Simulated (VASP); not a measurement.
# Shielding tensors and field gradients of SO2, part 3 of 3

What are the shielding tensors of SO2? The cell has space group Aea2. The start is a cell from a database of measured crystal structures.

VASP 6.6.1, plane waves and PAW; the level of theory is named at each step.

So far. Step 2 (Ground state): The cell has a gap of 2.76 eV on this mesh. Forces of up to 1.4 eV/Å remain in these settings, with PBE data sets under LDA.

### Step 3. Shielding tensors (continued)

Level of this step: chemical shifts by linear response (GIPAW), LDA; plane waves and PAW (S, O) (VASP).

Parts of OUTCAR (step 3):

```text
 Found     39 irreducible k-points:

   k-points           NKPTS =     39   k-points in BZ     NKDIM =     39   number of bands    NBANDS=     24

   dimension x,y,z NGX =    48 NGY =   36 NGZ =   36
   dimension x,y,z NGXF=    96 NGYF=   72 NGZF=   72

   ENCUT  =  560.0 eV  41.16 Ry    6.42 a.u.  11.71  8.24  8.24*2*pi/ulx,y,z

   NELECT =      36.0000    total number of electrons

  Total       -0.5461502     -0.4866541      0.3773344      0.0000000      0.0000000      0.0000000
  in kB       -7.9051332     -7.0439696      5.4616456      0.0000000      0.0000000      0.0000000
  external PRESSURE =      -3.1624857 kB  Pullay stress =       0.0000000 kB

  energy-cutoff  :      560.00
  volume of cell :      110.69
      direct lattice vectors                 reciprocal lattice vectors
     6.070000000  0.000000000  0.000000000     0.164744646  0.000000000  0.000000000
     0.000000000  2.970000000  3.070000000     0.000000000  0.168350168  0.162866450
     0.000000000 -2.970000000  3.070000000     0.000000000 -0.168350168  0.162866450

 POSITION                                       TOTAL-FORCE (eV/Angst)
 -----------------------------------------------------------------------------------
      3.03500      0.00000      3.07000         0.000000      0.000000     -0.975581
      0.00000      0.00000      0.00000         0.000000      0.000000     -0.975581
      3.88480     -0.89100      3.79452         0.227209     -0.242293      0.487790
      2.18520      0.89100      3.79452        -0.227209      0.242293      0.487790
      5.22020      2.07900      3.79452        -0.227209     -0.242293      0.487790
      0.84980     -2.07900      3.79452         0.227209      0.242293      0.487790
 -----------------------------------------------------------------------------------
    total drift:                                0.000000      0.000000     -0.000565

 Electric field gradients after diagonalization (V/A^2)
 (convention: |V_zz| > |V_xx| > |V_yy|)
----------------------------------------------------------------------
 ion       V_xx      V_yy      V_zz     asymmetry (V_yy - V_xx)/ V_zz
----------------------------------------------------------------------
   1     142.983    16.157  -159.141       0.797
   2     142.983    16.157  -159.141       0.797
   3      64.600    36.020  -100.620       0.284
   4      64.600    36.020  -100.620       0.284
   5      64.600    36.020  -100.620       0.284
   6      64.600    36.020  -100.620       0.284
----------------------------------------------------------------------

  ORBITAL MAGNETIC SUSCEPTIBILITY, excluding core contribution
 -------------------------------------------------------------
  Approximate magnetic susceptibility, pGv (10^-6 cm^3/mole)
     1        -38.315748          0.000000          0.000000
     2          0.000000        -38.425210          0.000000
     3          0.000000          0.000000        -39.198201
 -------------------------------------------------------------
  Approximate magnetic susceptibility, vGv (10^-6 cm^3/mole)
     1        -32.424743          0.000000          0.000000
     2          0.000000        -32.711602          0.000000
     3          0.000000          0.000000        -31.614630

  CSA tensor (J. Mason, Solid State Nucl. Magn. Reson. 2, 285 (1993))
  for chemical shielding  (including the isotropic core contribution)

  BDIR labels direction of applied magnetic field (i.e. B0)
  For BDIR==1, B0 along x-axis, etc.
  Induced field listed along cartesian directions for each BDIR
 ------------------------------------------------------------------------------------------
                 EXCLUDING G=0 CONTRIBUTION              INCLUDING G=0 CONTRIBUTION
 ------------------------------------------------------------------------------------------
  ion  BDIR            X           Y           Z                X           Y           Z
          (   iso_shield        span        skew ) (   iso_shield        span        skew )
 ------------------------------------------------------------------------------------------
    1     1    -299.1751    247.4822      0.0000        -293.9090    247.4822      0.0000
          2     245.8249   -322.9831      0.0000         245.8249   -317.7031      0.0000
          3       0.0000      0.0000   -217.4004           0.0000      0.0000   -212.0233
          (    -279.8529    493.8813     -0.3794 ) (    -274.5451    493.8807     -0.3798 )

    2     1    -299.1751   -247.4822      0.0000        -293.9090   -247.4822      0.0000
          2    -245.8249   -322.9831      0.0000        -245.8249   -317.7031      0.0000
          3       0.0000      0.0000   -217.4004           0.0000      0.0000   -212.0233
          (    -279.8529    493.8813     -0.3794 ) (    -274.5451    493.8807     -0.3798 )

    3     1    -246.9107    299.3009    237.8323        -241.6445    299.3009    237.8323
          2     300.5599   -274.7914   -251.1982         300.5599   -269.5115   -251.1982
          3     149.8332   -159.9211   -303.6411         149.8332   -159.9211   -298.2640
          (    -275.1144    782.2669     -0.5875 ) (    -269.8067    782.2360     -0.5877 )

    4     1    -246.9107    299.3009   -237.8323        -241.6445    299.3009   -237.8323
          2     300.5599   -274.7914    251.1982         300.5599   -269.5115    251.1982
          3    -149.8332    159.9211   -303.6411        -149.8332    159.9211   -298.2640
          (    -275.1144    782.2669     -0.5875 ) (    -269.8067    782.2360     -0.5877 )

    5     1    -246.9107   -299.3009   -237.8323        -241.6445   -299.3009   -237.8323
          2    -300.5599   -274.7914   -251.1982        -300.5599   -269.5115   -251.1982
          3    -149.8332   -159.9211   -303.6411        -149.8332   -159.9211   -298.2640
          (    -275.1144    782.2669     -0.5875 ) (    -269.8067    782.2360     -0.5877 )

    6     1    -246.9107   -299.3009    237.8323        -241.6445   -299.3009    237.8323
          2    -300.5599   -274.7914    251.1982        -300.5599   -269.5115    251.1982
          3     149.8332    159.9211   -303.6411         149.8332    159.9211   -298.2640
          (    -275.1144    782.2669     -0.5875 ) (    -269.8067    782.2360     -0.5877 )
 ------------------------------------------------------------------------------------------

[... 4 parts as in an earlier step ...]

[... 2 further parts left out ...]
```

The atoms bear forces, and field gradients depend strongly on their positions.

Numbers from this step:

| Item | Value |
| --- | --- |
| free energy (TOTEN) | -37.96 eV |
| Fermi energy | -1.404 eV |
| pressure | -0.3162 GPa |
| gap on the k-mesh | 2.696 eV |
| least direct gap on the k-mesh | 3.336 eV |

Valence and core; the G = 0 term is that of a spherical sample. NMR shielding, by row:

| atom | isotropic shielding (ppm) | span (ppm) | skew | isotropic shielding without the G = 0 term (ppm) |
| --- | --- | --- | --- | --- |
| S1 | -274.5 | 493.9 | -0.3798 | -279.9 |
| S2 | -274.5 | 493.9 | -0.3798 | -279.9 |
| O3 | -269.8 | 782.2 | -0.5877 | -275.1 |
| O4 | -269.8 | 782.2 | -0.5877 | -275.1 |
| O5 | -269.8 | 782.2 | -0.5877 | -275.1 |
| O6 | -269.8 | 782.2 | -0.5877 | -275.1 |

Ordered as |Vzz| ≥ |Vxx| ≥ |Vyy|, the program's way. Electric field gradients, by row:

| atom | Vxx (V/Å²) | Vyy (V/Å²) | Vzz (V/Å²) | asymmetry |
| --- | --- | --- | --- | --- |
| S1 | 143 | 16.16 | -159.1 | 0.797 |
| S2 | 143 | 16.16 | -159.1 | 0.797 |
| O3 | 64.6 | 36.02 | -100.6 | 0.284 |
| O4 | 64.6 | 36.02 | -100.6 | 0.284 |
| O5 | 64.6 | 36.02 | -100.6 | 0.284 |
| O6 | 64.6 | 36.02 | -100.6 | 0.284 |

### Step 4. Results

| Property | Result |
| --- | --- |
| S, isotropic shielding | -274.5 ppm |
| O, isotropic shielding | -269.8 ppm |

What this shows: At LDA the isotropic shieldings are S -274.5 ppm; O -269.8 ppm. The widest tensor is that of O3, with a span (largest less smallest principal value) of 782 ppm. The largest field gradient is Vzz = -159 V/Å² at S1. Shifts were not obtained, since a shift is the shielding of a reference compound, computed alike, less these values. The G = 0 term is the part set by the sample's shape, taken here for a sphere. No finer mesh was run, so convergence in it isn't shown. VASP's guide advises NLSPLINE for shieldings, which this input doesn't set; the effect wasn't tested. The cell has space group Aea2. The atoms weren't relaxed and carry forces of up to 0.98 eV/Å at LDA in the first shielding run, so the numbers belong to the given coordinates, and a relaxation would change them.

Measured cost of the runs behind these results (VASP, LDA, SO2, 6 atoms), all on 2 MPI ranks of AMD EPYC 9R45 (Zen 5), shared host:

| run | k-mesh | cutoff | wall time |
| --- | --- | --- | --- |
| SCF | 3×5×5 | 520 eV | 14 s |
| NMR shieldings and field gradients | 4×6×6 | 560 eV | 17 min |

[Lines on the potential files, build, host, timing and source positions are cut from VASP's logs without a mark.]

[Logs are printed without paths, hosts, clocks, repeated set-up lines and the standing remarks that a program may print on its own settings, such as how far it seeks lower states.]

[Hosts, paths, dates, database ids (printed as entryN), source tags and the programs' standing remarks are cut or masked in the printed files.]
